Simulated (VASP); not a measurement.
# VPt (P4/mmm) in VASP: electric field gradients with r2SCAN

Aim: the electric field gradients of VPt with r2SCAN.

Program: VASP 6.6.1. These are calculated values, not measurements. Logs are shortened: lines on timing, memory, paths and dates and some standing lists are left out, and cuts for length are marked.

## 1. The cell of the first run

Symmetry: P4/mmm, No. 123, tetragonal system. Conventional cell: a = 2.708 Å, b = 2.708 Å, c = 3.925 Å, α = 90.00°, β = 90.00°, γ = 90.00°. V (site symmetry 4/mmm) has 4 V at 2.71 Å and 8 Pt at 2.74 Å within 3.6 Å. Within 3.6 Å of Pt (site symmetry 4/mmm) lie 4 Pt at 2.71 Å and 8 V at 2.74 Å.

## 2. Electric field gradients, r2SCAN (14.40 Å³/atom)

File POSCAR:

```
VPt
1.0
    2.7084765074      0.0000000000      0.0000000000
    0.0000000000      2.7084765074      0.0000000000
    0.0000000000      0.0000000000      3.9247465204
V Pt
1 1
Direct
    0.5000000000      0.5000000000      0.5000000000
    0.0000000000      0.0000000000      0.0000000000
```

File INCAR.step1:

```
SYSTEM = VPt
ALGO = Normal
EDIFF = 1E-4
ENCUT = 520
GGA = PE
ISMEAR = -1
LASPH = .True.
LCHARG = .False.
LREAL = .False.
LWAVE = .True.
NBANDS = 18
NELM = 100
PREC = Accurate
SIGMA = 0.05
```

File INCAR.step2:

```
SYSTEM = VPt
ALGO = Normal
EDIFF = 1E-8
ENCUT = 520
ISIF = 2
ISMEAR = -1
ISTART = 1
LASPH = .True.
LCHARG = .False.
LEFG = .True.
LMIXTAU = .True.
LREAL = .False.
LWAVE = .False.
METAGGA = R2SCAN
NBANDS = 18
NELM = 100
PREC = Accurate
SIGMA = 0.05
```

File KPOINTS:

```
k-points
0
Gamma
  15 15 11
  0 0 0
```

Potentials or basis: VASP PAW PBE potentials, release 64 (V_sv, Pt).

Command:

```sh
$ cat potpaw_PBE.64/V_sv/POTCAR potpaw_PBE.64/Pt/POTCAR > POTCAR
$ cp INCAR.step1 INCAR
$ mpirun -np 1 vasp_std > vasp.out
$ cp INCAR.step2 INCAR
$ mpirun -np 1 vasp_std > vasp.out
```

OUTCAR:

```text
SYSTEM = VPt
   EDIFF = 1E-8
   ENCUT = 520
   ISIF = 2
   ISMEAR = -1
   ISTART = 1
   LASPH = .True.
   LREAL = .False.
   METAGGA = R2SCAN
   NELM = 100
   PREC = Accurate

 ion  position               nearest neighbor table
   1  0.500  0.500  0.500-   2 2.74   2 2.74   2 2.74   2 2.74   2 2.74   2 2.74   2 2.74   2 2.74

   2  0.000  0.000  0.000-   1 2.74   1 2.74   1 2.74   1 2.74   1 2.74   1 2.74   1 2.74   1 2.74

  LATTYP: Found a simple tetragonal cell.
 ALAT       =     2.7084765074
 C/A-ratio  =     1.4490605732

  Lattice vectors:

 A1 = (   2.7084765074,   0.0000000000,   0.0000000000)
 A2 = (   0.0000000000,   2.7084765074,   0.0000000000)
 A3 = (   0.0000000000,   0.0000000000,   3.9247465204)

Analysis of symmetry for initial positions (statically):
=====================================================================
 Subroutine PRICEL returns:
 Original cell was already a primitive cell.

 Routine SETGRP: Setting up the symmetry group for a
 simple tetragonal supercell.

 Subroutine GETGRP returns: Found 16 space group operations
 (whereof 16 operations were pure point group operations)
 out of a pool of 16 trial point group operations.

The static configuration has the point symmetry D_4h.

Analysis of symmetry for dynamics (positions and initial velocities):
=====================================================================
 Subroutine PRICEL returns:
 Original cell was already a primitive cell.

 Routine SETGRP: Setting up the symmetry group for a
 simple tetragonal supercell.

 Subroutine GETGRP returns: Found 16 space group operations
 (whereof 16 operations were pure point group operations)
 out of a pool of 16 trial point group operations.

The dynamic configuration has the point symmetry D_4h.

 Subroutine INISYM returns: Found 16 space group operations
 (whereof 16 operations are pure point group operations),
 and found     1 'primitive' translations

----------------------------------------------------------------------------------------

                                     Primitive cell

  volume of cell :      28.7913

  direct lattice vectors                    reciprocal lattice vectors
     2.708476507  0.000000000  0.000000000     0.369211251  0.000000000  0.000000000
     0.000000000  2.708476507  0.000000000     0.000000000  0.369211251  0.000000000
     0.000000000  0.000000000  3.924746520     0.000000000  0.000000000  0.254793525

  length of vectors
     2.708476507  2.708476507  3.924746520     0.369211251  0.369211251  0.254793525

  position of ions in fractional coordinates (direct lattice)
     0.500000000  0.500000000  0.500000000
     0.000000000  0.000000000  0.000000000

  ion indices of the primitive-cell ions
   primitive index   ion index
                 1           1
                 2           2

----------------------------------------------------------------------------------------

 KPOINTS: k-points

Automatic generation of k-mesh.
 Grid dimensions read from file:
 generate k-points for:   15   15   11

 Generating k-lattice:

  Cartesian coordinates                     Fractional coordinates (reciprocal lattice)
     0.024614083  0.000000000  0.000000000     0.066666667  0.000000000  0.000000000
     0.000000000  0.024614083  0.000000000     0.000000000  0.066666667  0.000000000
     0.000000000  0.000000000  0.023163048     0.000000000  0.000000000  0.090909091

  Length of vectors
     0.024614083  0.024614083  0.023163048

  Shift w.r.t. Gamma in fractional coordinates (k-lattice)
     0.000000000  0.000000000  0.000000000

 Subroutine IBZKPT returns following result:
 ===========================================

 Found    216 irreducible k-points:

 Following reciprocal coordinates:
            Coordinates               Weight
  0.000000  0.000000  0.000000      1.000000
  0.066667  0.000000  0.000000      4.000000
  0.133333  0.000000  0.000000      4.000000
  0.200000  0.000000  0.000000      4.000000
  0.266667  0.000000  0.000000      4.000000
  0.333333  0.000000  0.000000      4.000000
[... 16 lines left out ...]
  0.266667  0.200000  0.000000      8.000000
  0.333333  0.200000  0.000000      8.000000
 [... further k-points ...]
   k-points           NKPTS =    216   k-points in BZ     NKDIM =    216   number of bands    NBANDS=     18
   number of dos      NEDOS =    301   number of ions     NIONS =      2
   total plane-waves  NPLWV =  12000
   dimension x,y,z NGX =    20 NGY =   20 NGZ =   30
   dimension x,y,z NGXF=    40 NGYF=   40 NGZF=   60
   ions per type =               1   1
   NGX,Y,Z   is equivalent  to a cutoff of  12.28, 12.28, 12.71 a.u.
   NGXF,Y,Z  is equivalent  to a cutoff of  24.55, 24.55, 25.42 a.u.
 SYSTEM =  VPt
   PREC   = accura    normal or accurate (medium, high low for compatibility)
   ISTART =      1    job   : 0-new  1-cont  2-samecut
   ICHARG =      0    charge: 1-file 2-atom 10-const
   ISPIN  =      1    spin polarized calculation?
   LNONCOLLINEAR =      F non collinear calculations
   LSORBIT =      F    spin-orbit coupling
   LASPH  =      T    aspherical Exc in radial PAW
   ENCUT  =  520.0 eV  38.22 Ry    6.18 a.u.   5.04  5.04  7.30*2*pi/ulx,y,z
   NELM   =    100;   NELMIN=  2; NELMDL=  0     # of ELM steps
   EDIFF  = 0.1E-07   stopping-criterion for ELM
   LREAL  =      F    real-space projection
   EDIFFG = 0.1E-06   stopping-criterion for IOM
   NSW    =      0    number of steps for IOM
   IBRION =     -1    ionic relax: 0-MD 1-quasi-New 2-CG
   NFREE  =      0    steps in history (QN), initial steepest desc. (CG)
   ISIF   =      2    stress and relaxation
   ISYM   =      2    0-nonsym 1-usesym 2-fastsym
   POTIM  = 0.5000    time-step for ionic-motion
   TEBEG  =    0.0;   TEEND  =   0.0 temperature during run
   PSTRESS=    0.0 pullay stress
   NELECT =      23.0000    total number of electrons
   NUPDOWN=      -1.0000    fix difference up-down
   EMIN   =  10.00;   EMAX   =-10.00  energy-range for DOS
   EFERMI =   0.00;   METHOD = LEGACY
   ISMEAR =    -1;   SIGMA  =   0.05  broadening in eV -4-tet -1-fermi 0-gaus
   EFERMI_NEDOS =   21; number of points for ismear=-14 and -15
   IALGO  =     38    algorithm
   IMIX   =      4    mixing-type and parameters
     AMIX     =   0.40;   BMIX     =  1.00
     AMIX_MAG =   1.60;   BMIX_MAG =  1.00
  volume/ion in A,a.u.               =      14.40        97.15
  Fermi-wavevector in a.u.,A,eV,Ry     =   1.519020  2.870532 31.394383  2.307422
  Thomas-Fermi vector in A             =   2.628062
   LORBIT       =      0    0 simple, 1 ext, 2 COOP (PROOUT), +10 PAW based schemes
   METAGGA = R2SCAN    functional components
   LHFCALC =     F    Hartree Fock is set to
   AEXX    =    0.0000 exact exchange contribution
   IVDW    =     0    specifies the selected vdW correction
   LEPSILON=     F    determine dielectric tensor
   LRPA    =     F    only Hartree local field effects (RPA)
 non-spin polarized calculation
  energy-cutoff  :      520.00
  volume of cell :       28.79
 maximum number of plane-waves:       789
   NGX = 11   NGY = 11   NGZ = 15

 number of electron      22.9999991 magnetization

 Free energy of the ion-electron system (eV)
  ---------------------------------------------------
  ext. energy  EPLUGINS =         0.00000000
  ---------------------------------------------------
  free energy    TOTEN  =       -66.85644475 eV

  energy without entropy =      -66.84298280  energy(sigma->0) =      -66.84971377

 E-fermi :  10.8688     XC(G=0): -14.3580

 val. band max:       10.8670366222   @ k =   0.4667   0.2000   0.0909
 cond. band min:      10.8717152247   @ k =   0.4667   0.4667   0.1818
 fundamental gap:      0.0046786025
 Fermi energy:        10.8688337735

 k-point     1 :       0.0000    0.0000    0.0000
  band No.  band energies     occupation
      1     -56.3020      2.00000
      2     -29.1700      2.00000
      3     -28.6828      2.00000
      4     -28.6828      2.00000
      5       1.0589      2.00000
      6       4.1880      2.00000
[... 10 lines left out ...]
     17      21.4326      0.00000
     18      23.9242      0.00000

 k-point     2 :       0.0667    0.0000    0.0000
  band No.  band energies     occupation
      1     -56.2997      2.00000
      2     -29.1682      2.00000
      3     -28.7023      2.00000
      4     -28.6812      2.00000
      5       1.1886      2.00000
      6       4.2578      2.00000
[... 10 lines left out ...]
     17      21.3679      0.00000
     18      23.3376      0.00000
[... 442 lines left out ...]
 k-point    24 :       0.3333    0.2000    0.0000
  band No.  band energies     occupation
      1     -56.2430      2.00000
      2     -29.1225      2.00000
      3     -28.9961      2.00000
      4     -28.8028      2.00000
      5       4.3497      2.00000
      6       5.6697      2.00000
[... 10 lines left out ...]
     17      20.2796      0.00000
     18      21.2879      0.00000

 [... further k-points ...]
[... 5 lines left out ...]
  --------------------------------------------------------------------------------------
  -------------------------------------------------------------------------------------
  Total       -1.1198355     -1.1198355     -1.1315008      0.0000000      0.0000000     -0.0000000
  in kB      -62.3164982    -62.3164982    -62.9656514      0.0000000      0.0000000     -0.0000000
  external PRESSURE =     -62.5328826 kB  Pullay stress =       0.0000000 kB

 VOLUME and BASIS-vectors are now :
 -----------------------------------------------------------------------------
  energy-cutoff  :      520.00
  volume of cell :       28.79
      direct lattice vectors                 reciprocal lattice vectors
     2.708476507  0.000000000  0.000000000     0.369211251  0.000000000  0.000000000
     0.000000000  2.708476507  0.000000000     0.000000000  0.369211251  0.000000000
     0.000000000  0.000000000  3.924746520     0.000000000  0.000000000  0.254793525

 POSITION                                       TOTAL-FORCE (eV/Angst)
 -----------------------------------------------------------------------------------
      1.35424      1.35424      1.96237         0.000000      0.000000      0.000000
      0.00000      0.00000      0.00000         0.000000      0.000000      0.000000
 -----------------------------------------------------------------------------------
    total drift:                               -0.000000      0.000000      0.000000

  FREE ENERGIE OF THE ION-ELECTRON SYSTEM (eV)
  ---------------------------------------------------
  free  energy   TOTEN  =       -66.8564447504 eV

  energy  without entropy=      -66.8429827973  energy(sigma->0) =      -66.84971377

 Electric field gradients (V/A^2)
---------------------------------------------------------------------
 ion       V_xx      V_yy      V_zz      V_xy      V_xz      V_yz
---------------------------------------------------------------------
   1     -10.419   -10.419    20.838    -0.000    -0.000     0.000
   2      19.407    19.407   -38.813    -0.000    -0.000     0.000
---------------------------------------------------------------------

 Electric field gradients after diagonalization (V/A^2)
 (convention: |V_zz| > |V_xx| > |V_yy|)
----------------------------------------------------------------------
 ion       V_xx      V_yy      V_zz     asymmetry (V_yy - V_xx)/ V_zz
----------------------------------------------------------------------
   1     -10.419   -10.419    20.838       0.000
   2      19.407    19.407   -38.813       0.000
----------------------------------------------------------------------

           NMR quadrupolar parameters

 Cq : quadrupolar parameter    Cq=e*Q*V_zz/h
 eta: asymmetry parameters     (V_yy - V_xx)/ V_zz
 Q  : nuclear electric quadrupole moment in mb (millibarn)
----------------------------------------------------------------------
 ion       Cq(MHz)       eta       Q (mb)
----------------------------------------------------------------------
   1       0.050       0.000       1.000
   2      -0.094       0.000       1.000
----------------------------------------------------------------------
```

Wall time 5.4 min (1 thread of Intel Xeon Platinum 8259CL at 2.50GHz (Skylake/Cascade Lake), shared host); peak memory 0.24 GiB.

What came out:

```yaml
Free_energy: -66.8564 eV
Pressure: -6.3 GPa
Band_gap_on_the_k_mesh: zero (an odd number of electrons rules out a gap without spin polarisation)
Largest_electric_field_gradient_by_atom: V +20.8; Pt -38.8 V/Å²
```

Electric field gradients, principal values (V/Å²):
```tsv
atom	least	middle	greatest (by size)
1 V	-10.419	-10.419	20.838
2 Pt	19.407	19.407	-38.813
```

Caveat: the cell stands under tension; without QUAD_EFG the Cq values of the log hold for a quadrupole moment of 1 mb, not for the nuclei; the PAW data sets were made with another functional, which shifts forces and pressure a little; spin-orbit coupling is left out, which moves the levels of the heavy elements.
